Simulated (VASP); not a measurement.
# LaAl3 (Fm-3m) in VASP: a series of runs

Runs on LaAl3. Level: PBE. Tasks: single point, relaxation of cell and atoms.

All numbers are computed with VASP 6.6.1; they aren't measurements. Logs are shortened: lines on timing, memory, paths and dates and some standing lists are left out, and cuts for length are marked.

## 1. The cell of the first run

The structure is cubic, space group Fm-3m (No. 225). The conventional cell has a = 7.040 Å, b = 7.040 Å, c = 7.040 Å, α = 90.00°, β = 90.00°, γ = 90.00°. Within 4.0 Å of La (site symmetry m-3m) lie 14 Al at 3.05 to 3.52 Å. Al (site symmetry -43m) has 4 La at 3.05 Å and 10 Al at 3.05 to 3.52 Å within 4.0 Å. Within 4.0 Å of Al (site symmetry m-3m) lie 8 Al at 3.05 Å and 6 La at 3.52 Å.

The cell was generated, and may not be a known phase.

## 2. Single point, PBE

Contents of INCAR:

```
  ALGO = Normal
  EDIFF = 1E-6
  ENCUT = 500
  GGA = PE
  GGA_COMPAT = False
  ISIF = 2
  ISMEAR = 0
  LASPH = True
  LCHARG = False
  LMAXMIX = 6
  LREAL = False
  LWAVE = False
  NBANDS = 18
  NELM = 200
  PREC = Accurate
  SIGMA = 0.1
```

Contents of KPOINTS:

```
k-points
0
Gamma
  4 4 4
```

Contents of POSCAR:

```
LaAl3
1.0
    0.0000000000      3.5198851634      3.5198851634
    3.5198851634      0.0000000000      3.5198851634
    3.5198851634      3.5198851634      0.0000000000
La Al
1 3
Direct
    0.0000000000      0.0000000000      0.0000000000
    0.7500000000      0.7500000000      0.7500000000
    0.5000000000      0.5000000000      0.5000000000
    0.2500000000      0.2500000000      0.2500000000
```

Potentials or basis: VASP PAW PBE potentials, release 64 (La, Al).

Started as:

```sh
$ cat potpaw_PBE.64/La/POTCAR potpaw_PBE.64/Al/POTCAR > POTCAR
$ mpirun -np 1 vasp_std > vasp.out
```

OUTCAR:

```text
EDIFF = 1E-6
   ENCUT = 500
   GGA = PE
   ISIF = 2
   ISMEAR = 0
   LASPH = True
   LREAL = False
   NELM = 200
   PREC = Accurate

 ion  position               nearest neighbor table
   1  0.000  0.000  0.000-   2 3.05   4 3.05   2 3.05   2 3.05   2 3.05   4 3.05   4 3.05   4 3.05
                             3 3.52   3 3.52   3 3.52   3 3.52   3 3.52   3 3.52
   2  0.750  0.750  0.750-   1 3.05   3 3.05   3 3.05   3 3.05   3 3.05   1 3.05   1 3.05   1 3.05

   3  0.500  0.500  0.500-   2 3.05   4 3.05   4 3.05   4 3.05   4 3.05   2 3.05   2 3.05   2 3.05
                             1 3.52   1 3.52   1 3.52   1 3.52   1 3.52   1 3.52
   4  0.250  0.250  0.250-   1 3.05   3 3.05   1 3.05   1 3.05   1 3.05   3 3.05   3 3.05   3 3.05

  LATTYP: Found a face centered cubic cell.
 ALAT       =     7.0397703268

  Lattice vectors:

 A1 = (   0.0000000000,   3.5198851634,   3.5198851634)
 A2 = (   3.5198851634,   0.0000000000,   3.5198851634)
 A3 = (   3.5198851634,   3.5198851634,   0.0000000000)

Analysis of symmetry for initial positions (statically):
=====================================================================
 Subroutine PRICEL returns:
 Original cell was already a primitive cell.

 Routine SETGRP: Setting up the symmetry group for a
 face centered cubic supercell.

 Subroutine GETGRP returns: Found 48 space group operations
 (whereof 48 operations were pure point group operations)
 out of a pool of 48 trial point group operations.

The static configuration has the point symmetry O_h .

Analysis of symmetry for dynamics (positions and initial velocities):
=====================================================================
 Subroutine PRICEL returns:
 Original cell was already a primitive cell.

 Routine SETGRP: Setting up the symmetry group for a
 face centered cubic supercell.

 Subroutine GETGRP returns: Found 48 space group operations
 (whereof 48 operations were pure point group operations)
 out of a pool of 48 trial point group operations.

The dynamic configuration has the point symmetry O_h .

 Subroutine INISYM returns: Found 48 space group operations
 (whereof 48 operations are pure point group operations),
 and found     1 'primitive' translations

----------------------------------------------------------------------------------------

                                     Primitive cell

  volume of cell :      87.2199

  direct lattice vectors                    reciprocal lattice vectors
     0.000000000  3.519885163  3.519885163    -0.142050089  0.142050089  0.142050089
     3.519885163  0.000000000  3.519885163     0.142050089 -0.142050089  0.142050089
     3.519885163  3.519885163  0.000000000     0.142050089  0.142050089 -0.142050089

  length of vectors
     4.977869336  4.977869336  4.977869336     0.246037971  0.246037971  0.246037971

  position of ions in fractional coordinates (direct lattice)
     0.000000000  0.000000000  0.000000000
     0.750000000  0.750000000  0.750000000
     0.500000000  0.500000000  0.500000000
     0.250000000  0.250000000  0.250000000

  ion indices of the primitive-cell ions
   primitive index   ion index
                 1           1
                 2           2
                 3           3
                 4           4

----------------------------------------------------------------------------------------

 KPOINTS: k-points

Automatic generation of k-mesh.
 Grid dimensions read from file:
 generate k-points for:    4    4    4

 Generating k-lattice:

  Cartesian coordinates                     Fractional coordinates (reciprocal lattice)
    -0.035512522  0.035512522  0.035512522     0.250000000  0.000000000  0.000000000
     0.035512522 -0.035512522  0.035512522     0.000000000  0.250000000  0.000000000
     0.035512522  0.035512522 -0.035512522     0.000000000  0.000000000  0.250000000

  Length of vectors
     0.061509493  0.061509493  0.061509493

  Shift w.r.t. Gamma in fractional coordinates (k-lattice)
     0.000000000  0.000000000  0.000000000

 Subroutine IBZKPT returns following result:
 ===========================================

 Found      8 irreducible k-points:

 Following reciprocal coordinates:
            Coordinates               Weight
  0.000000  0.000000  0.000000      1.000000
  0.250000  0.000000  0.000000      8.000000
  0.500000  0.000000  0.000000      4.000000
  0.250000  0.250000  0.000000      6.000000
  0.500000  0.250000  0.000000     24.000000
 -0.250000  0.250000  0.000000     12.000000
  0.500000  0.500000  0.000000      3.000000
 -0.250000  0.500000  0.250000      6.000000
   k-points           NKPTS =      8   k-points in BZ     NKDIM =      8   number of bands    NBANDS=     18
   number of dos      NEDOS =    301   number of ions     NIONS =      4
   total plane-waves  NPLWV =  46656
   dimension x,y,z NGX =    36 NGY =   36 NGZ =   36
   dimension x,y,z NGXF=    72 NGYF=   72 NGZF=   72
   ions per type =               1   3
   NGX,Y,Z   is equivalent  to a cutoff of  12.02, 12.02, 12.02 a.u.
   NGXF,Y,Z  is equivalent  to a cutoff of  24.05, 24.05, 24.05 a.u.
 SYSTEM =  unknown system
   PREC   = accura    normal or accurate (medium, high low for compatibility)
   ISTART =      0    job   : 0-new  1-cont  2-samecut
   ICHARG =      2    charge: 1-file 2-atom 10-const
   ISPIN  =      1    spin polarized calculation?
   LNONCOLLINEAR =      F non collinear calculations
   LSORBIT =      F    spin-orbit coupling
   LASPH  =      T    aspherical Exc in radial PAW
   ENCUT  =  500.0 eV  36.75 Ry    6.06 a.u.   9.08  9.08  9.08*2*pi/ulx,y,z
   NELM   =    200;   NELMIN=  2; NELMDL= -5     # of ELM steps
   EDIFF  = 0.1E-05   stopping-criterion for ELM
   LREAL  =      F    real-space projection
   EDIFFG = 0.1E-04   stopping-criterion for IOM
   NSW    =      0    number of steps for IOM
   IBRION =     -1    ionic relax: 0-MD 1-quasi-New 2-CG
   NFREE  =      0    steps in history (QN), initial steepest desc. (CG)
   ISIF   =      2    stress and relaxation
   ISYM   =      2    0-nonsym 1-usesym 2-fastsym
   POTIM  = 0.5000    time-step for ionic-motion
   TEBEG  =    0.0;   TEEND  =   0.0 temperature during run
   PSTRESS=    0.0 pullay stress
   NELECT =      20.0000    total number of electrons
   NUPDOWN=      -1.0000    fix difference up-down
   EMIN   =  10.00;   EMAX   =-10.00  energy-range for DOS
   EFERMI =   0.00;   METHOD = LEGACY
   ISMEAR =     0;   SIGMA  =   0.10  broadening in eV -4-tet -1-fermi 0-gaus
   EFERMI_NEDOS =   21; number of points for ismear=-14 and -15
   IALGO  =     38    algorithm
   IMIX   =      4    mixing-type and parameters
     AMIX     =   0.40;   BMIX     =  1.00
     AMIX_MAG =   1.60;   BMIX_MAG =  1.00
  volume/ion in A,a.u.               =      21.80       147.15
  Fermi-wavevector in a.u.,A,eV,Ry     =   1.002028  1.893558 13.661055  1.004059
  Thomas-Fermi vector in A             =   2.134488
   LORBIT       =      0    0 simple, 1 ext, 2 COOP (PROOUT), +10 PAW based schemes
   GGA     = PE    functional components
   LHFCALC =     F    Hartree Fock is set to
   AEXX    =    0.0000 exact exchange contribution
   IVDW    =     0    specifies the selected vdW correction
   LEPSILON=     F    determine dielectric tensor
   LRPA    =     F    only Hartree local field effects (RPA)
 non-spin polarized calculation
 Gauss-broadening in eV      SIGMA  =   0.10
  energy-cutoff  :      500.00
  volume of cell :       87.22
 maximum number of plane-waves:      2229
   NGX = 19   NGY = 19   NGZ = 19

 number of electron      19.9999998 magnetization

 Free energy of the ion-electron system (eV)
  ---------------------------------------------------
  ext. energy  EPLUGINS =         0.00000000
  ---------------------------------------------------
  free energy    TOTEN  =       -16.43149668 eV

  energy without entropy =      -16.40757890  energy(sigma->0) =      -16.41953779

 E-fermi :   8.2984     XC(G=0):  -9.9510

 val. band max:        8.2746857762   @ k =  -0.2500   0.2500   0.0000
 cond. band min:       8.3791572997   @ k =   0.5000   0.2500   0.0000
 fundamental gap:      0.1044715235
 Fermi energy:         8.2984356785

 k-point     1 :       0.0000    0.0000    0.0000
  band No.  band energies     occupation
      1     -24.6056      2.00000
      2      -8.5288      2.00000
      3      -8.5288      2.00000
      4      -8.5288      2.00000
      5      -0.7598      2.00000
      6       5.4024      2.00000
[... 10 lines left out ...]
     17      10.4178      0.00000
     18      10.4178      0.00000

 k-point     2 :       0.2500    0.0000    0.0000
  band No.  band energies     occupation
      1     -24.6014      2.00000
      2      -8.6439      2.00000
      3      -8.5421      2.00000
      4      -8.5421      2.00000
      5      -0.0407      2.00000
      6       3.5017      2.00000
[... 10 lines left out ...]
     17      10.2543      0.00000
     18      10.4238      0.00000

 k-point     3 :       0.5000    0.0000    0.0000
  band No.  band energies     occupation
      1     -24.5971      2.00000
      2      -8.7518      2.00000
      3      -8.5553      2.00000
      4      -8.5553      2.00000
      5       1.5155      2.00000
      6       1.6987      2.00000
[... 10 lines left out ...]
     17      10.2895      0.00000
     18      10.4298      0.00000

 k-point     4 :       0.2500    0.2500    0.0000
  band No.  band energies     occupation
      1     -24.6000      2.00000
      2      -8.6414      2.00000
      3      -8.5651      2.00000
      4      -8.5651      2.00000
      5       0.1770      2.00000
      6       3.6400      2.00000
[... 10 lines left out ...]
     17      10.1611      0.00000
     18      10.3345      0.00000

 k-point     5 :       0.5000    0.2500    0.0000
  band No.  band energies     occupation
      1     -24.5958      2.00000
      2      -8.7123      2.00000
      3      -8.6130      2.00000
      4      -8.5783      2.00000
      5       1.4410      2.00000
      6       2.5098      2.00000
[... 10 lines left out ...]
     17      10.2735      0.00000
     18      10.3643      0.00000

 k-point     6 :      -0.2500    0.2500    0.0000
  band No.  band energies     occupation
      1     -24.5972      2.00000
      2      -8.6887      2.00000
      3      -8.6181      2.00000
      4      -8.5554      2.00000
      5       0.9668      2.00000
      6       3.0571      2.00000
[... 10 lines left out ...]
     17      10.3390      0.00000
     18      10.3529      0.00000

 k-point     7 :       0.5000    0.5000    0.0000
  band No.  band energies     occupation
      1     -24.5944      2.00000
      2      -8.7383      2.00000
      3      -8.6010      2.00000
      4      -8.6010      2.00000
      5       1.6961      2.00000
      6       2.6787      2.00000
[... 10 lines left out ...]
     17      10.1373      0.00000
     18      10.1736      0.00000

 k-point     8 :      -0.2500    0.5000    0.2500
  band No.  band energies     occupation
      1     -24.5944      2.00000
      2      -8.6704      2.00000
      3      -8.6704      2.00000
      4      -8.6053      2.00000
      5       2.0895      2.00000
      6       2.7495      2.00000
[... 10 lines left out ...]
     17      10.3671      0.00000
     18      10.3687      0.00000

------------------------ aborting loop because EDIFF is reached ----------------------------------------

  FORCE on cell =-STRESS in cart. coord.  units (eV):
  Direction    XX          YY          ZZ          XY          YZ          ZX
  --------------------------------------------------------------------------------------
  -------------------------------------------------------------------------------------
  Total       -0.0915669     -0.0915669     -0.0915669     -0.0000000      0.0000000     -0.0000000
  in kB       -1.6820297     -1.6820297     -1.6820297     -0.0000000      0.0000000     -0.0000000
  external PRESSURE =      -1.6820297 kB  Pullay stress =       0.0000000 kB

 VOLUME and BASIS-vectors are now :
 -----------------------------------------------------------------------------
  energy-cutoff  :      500.00
  volume of cell :       87.22
      direct lattice vectors                 reciprocal lattice vectors
     0.000000000  3.519885163  3.519885163    -0.142050089  0.142050089  0.142050089
     3.519885163  0.000000000  3.519885163     0.142050089 -0.142050089  0.142050089
     3.519885163  3.519885163  0.000000000     0.142050089  0.142050089 -0.142050089

 POSITION                                       TOTAL-FORCE (eV/Angst)
 -----------------------------------------------------------------------------------
      0.00000      0.00000      0.00000         0.000000     -0.000000      0.000000
      5.27983      5.27983      5.27983         0.000000      0.000000      0.000000
      3.51989      3.51989      3.51989         0.000000     -0.000000      0.000000
      1.75994      1.75994      1.75994        -0.000000     -0.000000     -0.000000
 -----------------------------------------------------------------------------------
    total drift:                               -0.000000      0.000000      0.000000

  FREE ENERGIE OF THE ION-ELECTRON SYSTEM (eV)
  ---------------------------------------------------
  free  energy   TOTEN  =       -16.4314966791 eV

  energy  without entropy=      -16.4075789033  energy(sigma->0) =      -16.41953779
```

It took 14 s on 1 thread of Intel Xeon 8481C, shared host; peak memory 0.21 GiB.

What came out:

```
Free energy            : -16.4315 eV
Pressure               : -0.2 GPa
Band gap on the k mesh : zero (bands 10 and 11 overlap by 1.67 eV)
```

Levels at points of the mesh, in eV from the Fermi level:
| k point | band 7 | band 8 | band 9 | band 10 | band 11 | band 12 | band 13 | band 14 |
| --- | --- | --- | --- | --- | --- | --- | --- | --- |
| (0.00, 0.00, 0.00) | -2.90 | -2.90 | -2.25 | -0.69 | -0.69 | -0.69 | -0.21 | -0.21 |
| (0.50, 0.00, 0.00) | -3.16 | -3.16 | -2.41 | -0.16 | -0.10 | -0.10 | 0.49 | 0.49 |
| (0.50, 0.50, 0.00) | -5.36 | -2.55 | -2.55 | -0.42 | 0.58 | 0.58 | 1.32 | 1.60 |

Caveat: the k points lie up to 0.39 Å⁻¹ apart, too coarse for converged energies and pressures of a metal; spin-orbit coupling is left out, which moves the levels of the heavy elements.

## 3. Single point, PBE

This run uses another cell than the first one, of 24.40 Å³/atom.

Contents of INCAR:

```
SYSTEM = LaAl3
  PREC = Accurate
  ENCUT = 500
  EDIFF = 1E-6
  ISMEAR = 0
  SIGMA = 0.1
  LREAL = .FALSE.
  LASPH = .TRUE.
  NELM = 200
  ALGO = Normal
  ISIF = 2
  LWAVE = .FALSE.
  LCHARG = .FALSE.
  GGA = PE
  NBANDS = 18
  GGA_COMPAT = .FALSE.
  LMAXMIX = 6
```

Contents of KPOINTS:

```
Automatic mesh
0
G
  4 4 4
  0 0 0
```

Contents of POSCAR:

```
LaAl3
1.0
    0.0000000000      3.6541598200      3.6541598200
    3.6541598200      0.0000000000      3.6541598200
    3.6541598200      3.6541598200      0.0000000000
La Al
1 3
Direct
    0.0000000000      0.0000000000      0.0000000000
    0.7500000000      0.7500000000      0.7500000000
    0.5000000000      0.5000000000      0.5000000000
    0.2500000000      0.2500000000      0.2500000000
```

Potentials or basis: VASP PAW PBE potentials, release 64 (La, Al).

Started as:

```sh
$ cat potpaw_PBE.64/La/POTCAR potpaw_PBE.64/Al/POTCAR > POTCAR
$ mpirun -np 1 vasp_std > vasp.out
```

Wall time 26 s (1 thread of AMD EPYC (Zen 3), shared host); peak memory 0.21 GiB.

The run converged. Its results:

```yaml
Free_energy: -16.2445 eV
Pressure: -4.9 GPa
Band_gap_on_the_k_mesh: zero (bands 10 and 11 overlap by 1.41 eV)
```

Levels at points of the mesh, in eV from the Fermi level:
| k point | band 6 | band 7 | band 8 | band 9 | band 10 | band 11 | band 12 | band 13 | band 14 | band 15 |
| --- | --- | --- | --- | --- | --- | --- | --- | --- | --- | --- |
| (0.00, 0.00, 0.00) | -2.55 | -2.55 | -2.55 | -2.44 | -0.53 | -0.53 | -0.53 | -0.11 | 0.00 | 0.00 |
| (0.50, 0.00, 0.00) | -6.39 | -2.78 | -2.78 | -2.50 | -0.29 | -0.07 | -0.07 | 0.53 | 0.53 | 1.44 |
| (0.50, 0.50, 0.00) | -5.53 | -5.07 | -2.39 | -2.39 | -0.56 | 0.55 | 0.55 | 1.31 | 1.44 | 1.46 |

Caveat: the k points lie up to 0.37 Å⁻¹ apart, too coarse for converged energies and pressures of a metal; spin-orbit coupling is left out, which moves the levels of the heavy elements.

(Continued in part 2 of 2.)

The gap in the log of VASP goes by the Fermi energy; the results here count the filled bands.